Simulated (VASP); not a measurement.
# SrO: NMR shieldings

Aim: NMR shielding tensors and field gradients of SrO. The cell is of the rock-salt type, one of the forms listed for this formula. The start is a cell from a database of measured crystal structures.

Program: VASP 6.6.1. Level of theory: PBE; plane waves and PAW (Sr_sv, O), in the first sound run; inputs show where later runs differ. Results are calculated unless marked as measured.

The database entry behind the starting cell differs from later determinations by our own check (about 0.5 % short), so it need not match the best structure at ambient conditions.

### Step 1. Set-up

Symmetry: Fm-3m, No. 225, cubic system. The conventional cell has a = 5.133 Å, b = 5.133 Å, c = 5.133 Å, α = 90.00°, β = 90.00°, γ = 90.00°. Nearest to Sr lie 6 O at 2.57 Å. Nearest to O lie 6 Sr at 2.57 Å. Farther neighbours and most contacts between anions are not listed.

As a file:

```xyz
2
Lattice="0.0000 2.5663 2.5663 2.5663 0.0000 2.5663 2.5663 2.5663 0.0000" Properties=species:S:1:pos:R:3 pbc="T T T"
Sr    2.5663    2.5663    2.5663
O     0.0000    0.0000    0.0000
```

### Step 2. Ground state

A ground-state run shows first whether the cell has a gap, which the response steps need; its size sets how fine their mesh has to be.

Input file INCAR:

```
SYSTEM = SrO
PREC = Accurate
ENCUT = 520
EDIFF = 1E-07
NELM = 100
ISMEAR = 0
SIGMA = 0.01
LREAL = .FALSE.
ALGO = Normal
GGA = PE
NBANDS = 14
LORBIT = 11
LWAVE = .FALSE.
LCHARG = .FALSE.
KPAR = 4
```

Input file POSCAR:

```
SrO
1.0
    0.0000000000      2.5663000000      2.5663000000
    2.5663000000      0.0000000000      2.5663000000
    2.5663000000      2.5663000000      0.0000000000
Sr O
1 1
Direct
    0.5000000000      0.5000000000      0.5000000000
    0.0000000000      0.0000000000      0.0000000000
```

Input file KPOINTS:

```
Automatic mesh
0
Gamma
6 6 6
0 0 0
```

PAW data sets: Sr_sv and O (PBE family, release 64).

On the command line:

```bash
$ mpirun -np 4 vasp_std
```

Log:

```text
[banner, memory and clock lines left out]
running    4 mpi-ranks, on    1 nodes
 distrk:  each k-point on    1 cores,    4 groups
 distr:  one band on    1 cores,    1 groups

 POSCAR found type information on POSCAR SrO
 POSCAR found :  2 types and       2 ions
 LDA part: xc-table for (Slater+PW92), standard interpolation
 POSCAR, INCAR and KPOINTS ok, starting setup
 FFT: planning ... GRIDC
 FFT: planning ... GRID_SOFT
 FFT: planning ... GRID
 WAVECAR not read
 entering main loop
       N       E                     dE             d eps       ncg     rms          rms(c)
DAV:   1     0.646390334080E+02    0.64639E+02   -0.80634E+03   448   0.109E+03
DAV:   2    -0.105913298862E+02   -0.75230E+02   -0.69072E+02   634   0.223E+02
DAV:   3    -0.141794072669E+02   -0.35881E+01   -0.35714E+01   640   0.438E+01
DAV:   4    -0.142402223499E+02   -0.60815E-01   -0.60804E-01   544   0.449E+00
DAV:   5    -0.142412882957E+02   -0.10659E-02   -0.10659E-02   604   0.412E-01    0.166E+01
DAV:   6    -0.121749547513E+02    0.20663E+01   -0.72893E+00   460   0.209E+01    0.198E+01
DAV:   7    -0.120452947624E+02    0.12966E+00   -0.35472E-01   512   0.525E+00    0.114E+01
DAV:   8    -0.120344333843E+02    0.10861E-01   -0.11832E-01   532   0.357E+00    0.668E-01
DAV:   9    -0.120362969165E+02   -0.18635E-02   -0.61646E-03   634   0.528E-01    0.237E-01
DAV:  10    -0.120367437261E+02   -0.44681E-03   -0.44262E-04   484   0.212E-01    0.112E-01
DAV:  11    -0.120369006341E+02   -0.15691E-03   -0.15905E-04   484   0.975E-02    0.383E-02
DAV:  12    -0.120369172047E+02   -0.16571E-04   -0.30912E-05   478   0.429E-02    0.400E-02
DAV:  13    -0.120369178876E+02   -0.68289E-06   -0.22778E-06   514   0.134E-02    0.275E-03
DAV:  14    -0.120369176930E+02    0.19463E-06   -0.14792E-07   504   0.300E-03    0.194E-03
DAV:  15    -0.120369176588E+02    0.34249E-07   -0.19816E-08   278   0.114E-03
   1 F= -.12036918E+02 E0= -.12036918E+02  d E =-.531063E-13
```

Elapsed: 4.4 s, on 4 MPI ranks of AMD EPYC 7R43, shared host; peak memory 0.5 GiB.

Lines that name or quote the potential files are left out of all logs, and their timing lines are given in words.

Parts of OUTCAR (step 2):

```text
ion  position               nearest neighbor table
   1  0.500  0.500  0.500-   2 2.57   2 2.57   2 2.57   2 2.57   2 2.57   2 2.57
   2  0.000  0.000  0.000-   1 2.57   1 2.57   1 2.57   1 2.57   1 2.57   1 2.57

  LATTYP: Found a face centered cubic cell.
 ALAT       =     5.1326000000

 Subroutine GETGRP returns: Found 48 space group operations
 (whereof 48 operations were pure point group operations)

The static configuration has the point symmetry O_h .

 Found     16 irreducible k-points:

   k-points           NKPTS =     16   k-points in BZ     NKDIM =     16   number of bands    NBANDS=     14

   dimension x,y,z NGX =    28 NGY =   28 NGZ =   28
   dimension x,y,z NGXF=    56 NGYF=   56 NGZF=   56

   ENCUT  =  520.0 eV  38.22 Ry    6.18 a.u.   6.75  6.75  6.75*2*pi/ulx,y,z

   NELECT =      16.0000    total number of electrons

 k-points in reciprocal lattice and weights: Automatic mesh
   0.00000000  0.00000000  0.00000000       0.005
   0.16666667  0.00000000  0.00000000       0.037
   0.33333333  0.00000000  0.00000000       0.037
   0.50000000  0.00000000  0.00000000       0.019
   0.16666667  0.16666667  0.00000000       0.028
   0.33333333  0.16666667  0.00000000       0.111
   0.50000000  0.16666667  0.00000000       0.111
  -0.33333333  0.16666667  0.00000000       0.111
  -0.16666667  0.16666667  0.00000000       0.056
[...]
-0.33333333  0.33333333  0.16666667       0.111
  -0.33333333  0.50000000  0.16666667       0.056

 average (electrostatic) potential at core
       1 -36.4297       2 -70.7007

 E-fermi :   1.7358

 k-point     1 :       0.0000    0.0000    0.0000
  band No.  band energies     occupation
    ...
      4     -12.3126      2.00000
      5     -12.3126      2.00000
      6       1.6898      2.00000
      7       1.6898      2.00000
      8       1.6898      2.00000
      9       5.7122      0.00000
     10       7.9120      0.00000
     11       7.9120      0.00000
     12       7.9120      0.00000
     13      10.0921      0.00000
    ...

 k-point     2 :       0.1667    0.0000    0.0000
  band No.  band energies     occupation
    ...
      4     -12.3336      2.00000
      5     -11.8349      2.00000
      6       0.9656      2.00000
      7       1.3580      2.00000
      8       1.3580      2.00000
      9       6.8661      0.00000
     10       7.7141      0.00000
     11       8.4492      0.00000
     12       8.4492      0.00000
     13      10.7958      0.00000
    ...

 k-point     3 :       0.3333    0.0000    0.0000
  band No.  band energies     occupation
    ...
      4     -12.3749      2.00000
      5     -11.3118      2.00000
      6      -0.0675      2.00000
      7       0.7908      2.00000
      8       0.7908      2.00000
      9       7.9003      0.00000
     10       9.0164      0.00000
     11       9.7505      0.00000
     12       9.7505      0.00000
     13      12.3731      0.00000
    ...

  Total        0.8275135      0.8275135      0.8275135      0.0000000     -0.0000000      0.0000000
  in kB       39.2223324     39.2223324     39.2223324      0.0000000     -0.0000000      0.0000000
  external PRESSURE =      39.2223324 kB  Pullay stress =       0.0000000 kB

  energy-cutoff  :      520.00
  volume of cell :       33.80
      direct lattice vectors                 reciprocal lattice vectors
     0.000000000  2.566300000  2.566300000    -0.194833028  0.194833028  0.194833028
     2.566300000  0.000000000  2.566300000     0.194833028 -0.194833028  0.194833028
     2.566300000  2.566300000  0.000000000     0.194833028  0.194833028 -0.194833028

 POSITION                                       TOTAL-FORCE (eV/Angst)
 -----------------------------------------------------------------------------------
      2.56630      2.56630      2.56630         0.000000      0.000000     -0.000000
      0.00000      0.00000      0.00000         0.000000     -0.000000      0.000000
 -----------------------------------------------------------------------------------
    total drift:                                0.000000      0.000000      0.000000

  FREE ENERGIE OF THE ION-ELECTRON SYSTEM (eV)
  ---------------------------------------------------
  free  energy   TOTEN  =       -12.0369176588 eV

  energy  without entropy=      -12.0369176588  energy(sigma->0) =      -12.03691766

 total charge
# of ion       s       p       d       tot
------------------------------------------
    1        2.017   5.816   0.261   8.094
    2        1.552   3.426   0.000   4.978
--------------------------------------------------
tot          3.570   9.242   0.261  13.072

[... 3 further parts left out ...]
```

The gap is read on the k-mesh alone, so it is an upper bound where the band edges lie off the mesh.

A gap read on the k-mesh alone can miss the band edges.

Numbers from this step:

| Item | Value |
| --- | --- |
| free energy (TOTEN) | -12.04 eV |
| Fermi energy | 1.736 eV |
| pressure | 3.922 GPa |
| gap on the k-mesh | 3.261 eV |
| least direct gap on the k-mesh | 3.346 eV |

The cell has a gap of 3.26 eV on this mesh and a pressure of +3.9 GPa, which holds the misfit of the given cell and coordinates with this functional, and any error of cutoff, mesh and data sets. Spin-orbit coupling is left out, which can shift or reorder these edges.

(Part 1 of 3 ends here.)

[Lines on the potential files, build, host, timing and source positions are cut from VASP's logs without a mark.]

[Logs are printed without paths, hosts, clocks, repeated set-up lines and the standing remarks that a program may print on its own settings, such as how far it seeks lower states.]

[Hosts, paths, dates, database ids (printed as entryN), source tags and the programs' standing remarks are cut or masked in the printed files.]
